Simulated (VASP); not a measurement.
# AsRu (Pnma) in VASP: settings compared, part 2 of 2

VASP 6.6.1.

## Step 3: Electric field gradients, LDA

File INCAR:

```
PREC = Accurate ; ENCUT = 400
EDIFF = 1E-8 ; ISMEAR = -1
SIGMA = 0.05 ; LREAL = False
LASPH = True ; NELM = 120
ALGO = Normal ; ISIF = 2
LWAVE = False ; LCHARG = False
GGA = CA ; LEFG = True
NBANDS = 48 ; GGA_COMPAT = False
```

File KPOINTS:

```
Automatic mesh
0
Gamma
  6 10 5
```

File POSCAR:

```
AsRu
1.0
    5.7315034000      0.0000000000      0.0000000000
    0.0000000000      3.3427781800      0.0000000000
    0.0000000000      0.0000000000      6.3686909200
As Ru
4 4
Direct
    0.6962201500      0.2500000000      0.0699048100
    0.3037798500      0.7500000000      0.9300951900
    0.1962201500      0.2500000000      0.4300951900
    0.8037798500      0.7500000000      0.5699048100
    0.4945708900      0.2500000000      0.7044635600
    0.5054291100      0.7500000000      0.2955364400
    0.9945708900      0.2500000000      0.7955364400
    0.0054291100      0.7500000000      0.2044635600
```

Potentials or basis: VASP PAW LDA potentials, release 64 (As, Ru_pv).

On the command line:

```console
$ cat potpaw_LDA.64/As/POTCAR potpaw_LDA.64/Ru_pv/POTCAR > POTCAR
$ mpirun -np 1 vasp_std > vasp.out
```

OUTCAR:

```text
PREC = Accurate
   ENCUT = 400
   EDIFF = 1E-8
   ISMEAR = -1
   LREAL = False
   LASPH = True
   NELM = 120
   ISIF = 2
   GGA = CA

 ion  position               nearest neighbor table
   1  0.696  0.250  0.070-   7 2.44   6 2.46   6 2.46   8 2.58   8 2.58   5 2.60
   2  0.304  0.750  0.930-   8 2.44   5 2.46   5 2.46   7 2.58   7 2.58   6 2.60
   3  0.196  0.250  0.430-   5 2.44   8 2.46   8 2.46   6 2.58   6 2.58   7 2.60
   4  0.804  0.750  0.570-   6 2.44   7 2.46   7 2.46   5 2.58   5 2.58   8 2.60
   5  0.495  0.250  0.704-   3 2.44   2 2.46   2 2.46   4 2.58   4 2.58   1 2.60   7 2.92   7 2.92
                             6 3.10   6 3.10
   6  0.505  0.750  0.296-   4 2.44   1 2.46   1 2.46   3 2.58   3 2.58   2 2.60   8 2.92   8 2.92
                             5 3.10   5 3.10
   7  0.995  0.250  0.796-   1 2.44   4 2.46   4 2.46   2 2.58   2 2.58   3 2.60   5 2.92   5 2.92
                             8 3.10   8 3.10
   8  0.005  0.750  0.204-   2 2.44   3 2.46   3 2.46   1 2.58   1 2.58   4 2.60   6 2.92   6 2.92
                             7 3.10   7 3.10

  LATTYP: Found a simple orthorhombic cell.
 ALAT       =     3.3427781800
 B/A-ratio  =     1.7145928002
 C/A-ratio  =     1.9052089541

  Lattice vectors:

 A1 = (   0.0000000000,  -3.3427781800,   0.0000000000)
 A2 = (   5.7315034000,   0.0000000000,   0.0000000000)
 A3 = (   0.0000000000,   0.0000000000,   6.3686909200)

Analysis of symmetry for initial positions (statically):
=====================================================================
 Subroutine PRICEL returns:
 Original cell was already a primitive cell.

 Routine SETGRP: Setting up the symmetry group for a
 simple orthorhombic supercell.

 Subroutine GETGRP returns: Found  8 space group operations
 (whereof  2 operations were pure point group operations)
 out of a pool of  8 trial point group operations.

The static configuration has the point symmetry S_2 .
 The point group associated with its full space group is D_2h.

Analysis of symmetry for dynamics (positions and initial velocities):
=====================================================================
 Subroutine PRICEL returns:
 Original cell was already a primitive cell.

 Routine SETGRP: Setting up the symmetry group for a
 simple orthorhombic supercell.

 Subroutine GETGRP returns: Found  8 space group operations
 (whereof  2 operations were pure point group operations)
 out of a pool of  8 trial point group operations.

The dynamic configuration has the point symmetry S_2 .
 The point group associated with its full space group is D_2h.

 Subroutine INISYM returns: Found  8 space group operations
 (whereof  2 operations are pure point group operations),
 and found     1 'primitive' translations

----------------------------------------------------------------------------------------

                                     Primitive cell

  volume of cell :     122.0187

  direct lattice vectors                    reciprocal lattice vectors
     5.731503400  0.000000000  0.000000000     0.174474292  0.000000000  0.000000000
     0.000000000  3.342778180  0.000000000     0.000000000  0.299152366  0.000000000
     0.000000000  0.000000000  6.368690920     0.000000000  0.000000000  0.157018140
[... 126 lines left out ...]
   LRPA    =     F    only Hartree local field effects (RPA)
 non-spin polarized calculation
  energy-cutoff  :      400.00
  volume of cell :      122.02
 maximum number of plane-waves:      2246
 NGX is ok and might be reduce to    40
   NGX = 19   NGY = 11   NGZ = 21

 number of electron      75.9999963 magnetization

 Free energy of the ion-electron system (eV)
  ---------------------------------------------------
  ext. energy  EPLUGINS =         0.00000000
  ---------------------------------------------------
  free energy    TOTEN  =       -66.49617940 eV

  energy without entropy =      -66.44428743  energy(sigma->0) =      -66.47023341

 E-fermi :   9.8146     XC(G=0): -12.6281

 val. band max:        9.8131604401   @ k =   0.1667   0.3000   0.2000
 cond. band min:       9.8228009703   @ k =   0.5000   0.5000   0.0000
 fundamental gap:      0.0096405302
 Fermi energy:         9.8145952780

 k-point     1 :       0.0000    0.0000    0.0000
  band No.  band energies     occupation
      1     -32.7319      2.00000
      2     -32.7142      2.00000
      3     -32.5329      2.00000
      4     -32.5290      2.00000
      5     -32.4864      2.00000
      6     -32.4827      2.00000
[... 1213 lines left out ...]
     47      14.3635      0.00000
     48      14.3635      0.00000

 [... further k-points ...]
[... 5 lines left out ...]
  --------------------------------------------------------------------------------------
  -------------------------------------------------------------------------------------
  Total       -6.5414296     -5.4449506     -5.5523651      0.0000000      0.0000000      0.0000000
  in kB      -85.8928413    -71.4954232    -72.9058386      0.0000000      0.0000000      0.0000000
  external PRESSURE =     -76.7647010 kB  Pullay stress =       0.0000000 kB

 VOLUME and BASIS-vectors are now :
 -----------------------------------------------------------------------------
  energy-cutoff  :      400.00
  volume of cell :      122.02
      direct lattice vectors                 reciprocal lattice vectors
     5.731503400  0.000000000  0.000000000     0.174474292  0.000000000  0.000000000
     0.000000000  3.342778180  0.000000000     0.000000000  0.299152366  0.000000000
     0.000000000  0.000000000  6.368690920     0.000000000  0.000000000  0.157018140

 POSITION                                       TOTAL-FORCE (eV/Angst)
 -----------------------------------------------------------------------------------
      3.99039      0.83569      0.44520         0.121608      0.000000      0.020615
      1.74112      2.50708      5.92349        -0.121608      0.000000     -0.020615
      1.12464      0.83569      2.73914         0.121608      0.000000     -0.020615
      4.60687      2.50708      3.62955        -0.121608      0.000000      0.020615
      2.83463      0.83569      4.48651         0.076061     -0.000000     -0.064428
      2.89687      2.50708      1.88218        -0.076061     -0.000000      0.064428
      5.70039      0.83569      5.06653         0.076061      0.000000      0.064428
      0.03112      2.50708      1.30217        -0.076061      0.000000     -0.064428
 -----------------------------------------------------------------------------------
    total drift:                               -0.000000     -0.000000     -0.000000

  FREE ENERGIE OF THE ION-ELECTRON SYSTEM (eV)
  ---------------------------------------------------
  free  energy   TOTEN  =       -66.4961794020 eV

  energy  without entropy=      -66.4442874269  energy(sigma->0) =      -66.47023341

 Electric field gradients (V/A^2)
---------------------------------------------------------------------
 ion       V_xx      V_yy      V_zz      V_xy      V_xz      V_yz
---------------------------------------------------------------------
   1      25.629    27.478   -53.107     0.000    83.360     0.000
   2      25.629    27.478   -53.107     0.000    83.360     0.000
   3      25.629    27.478   -53.107     0.000   -83.360     0.000
   4      25.629    27.478   -53.107    -0.000   -83.360    -0.000
   5      -7.627    64.466   -56.839    -0.000    -3.372    -0.000
   6      -7.627    64.466   -56.839    -0.000    -3.372     0.000
   7      -7.627    64.466   -56.839     0.000     3.372    -0.000
   8      -7.627    64.466   -56.839     0.000     3.372     0.000
---------------------------------------------------------------------

 Electric field gradients after diagonalization (V/A^2)
 (convention: |V_zz| > |V_xx| > |V_yy|)
----------------------------------------------------------------------
 ion       V_xx      V_yy      V_zz     asymmetry (V_yy - V_xx)/ V_zz
----------------------------------------------------------------------
   1      78.450    27.478  -105.928       0.481
   2      78.450    27.478  -105.928       0.481
   3      78.450    27.478  -105.928       0.481
   4      78.450    27.478  -105.928       0.481
   5     -57.069    -7.397    64.466       0.771
   6     -57.069    -7.397    64.466       0.771
   7     -57.069    -7.397    64.466       0.771
   8     -57.069    -7.397    64.466       0.771
----------------------------------------------------------------------

           NMR quadrupolar parameters

 Cq : quadrupolar parameter    Cq=e*Q*V_zz/h
 eta: asymmetry parameters     (V_yy - V_xx)/ V_zz
 Q  : nuclear electric quadrupole moment in mb (millibarn)
----------------------------------------------------------------------
 ion       Cq(MHz)       eta       Q (mb)
----------------------------------------------------------------------
   1      -0.256       0.481       1.000
   2      -0.256       0.481       1.000
   3      -0.256       0.481       1.000
   4      -0.256       0.481       1.000
   5       0.156       0.771       1.000
   6       0.156       0.771       1.000
   7       0.156       0.771       1.000
   8       0.156       0.771       1.000
----------------------------------------------------------------------
```

Wall time 4.3 min (1 thread of Intel Xeon 8259CL, shared host); peak memory 0.32 GiB.

Results:

| Item | Value |
| --- | --- |
| Free energy | -66.4962 eV |
| Pressure | -7.7 GPa |
| Largest force | 0.123 eV/Å |
| Band gap on the k mesh | zero (bands 38 and 39 overlap by 0.37 eV) |
| Largest electric field gradient by atom | As -105.9; Ru +64.5 V/Å² |

Forces on the atoms (eV/Å):
```
As   0.122  0.000  0.021
As  -0.122  0.000 -0.021
As   0.122  0.000 -0.021
As  -0.122  0.000  0.021
Ru   0.076  0.000 -0.064
Ru  -0.076  0.000  0.064
Ru   0.076  0.000  0.064
Ru  -0.076  0.000 -0.064
```

Levels at points of the mesh, in eV from the Fermi level:
```
           k point  band 36  band 37  band 38  band 39  band 40  band 41
(0.00, 0.00, 0.00)    -0.83    -0.68    -0.39    -0.30     0.76     1.20
(0.50, 0.00, 0.00)    -0.76    -0.64    -0.64     0.40     0.40     2.32
(0.00, 0.50, 0.00)    -0.80    -0.12    -0.12     0.17     0.17     1.40
(0.50, 0.50, 0.00)    -0.43     0.01     0.01     0.01     0.01     1.48
```

Electric field gradients, principal values (V/Å²):
```tsv
atom	least	middle	greatest (by size)
1 As	27.478	78.450	-105.928
2 As	27.478	78.450	-105.928
3 As	27.478	78.450	-105.928
4 As	27.478	78.450	-105.928
5 Ru	-7.397	-57.069	64.466
6 Ru	-7.397	-57.069	64.466
7 Ru	-7.397	-57.069	64.466
8 Ru	-7.397	-57.069	64.466
```

Caveat: the cell stands under tension; without QUAD_EFG the Cq values of the log hold for a quadrupole moment of 1 mb, not for the nuclei.
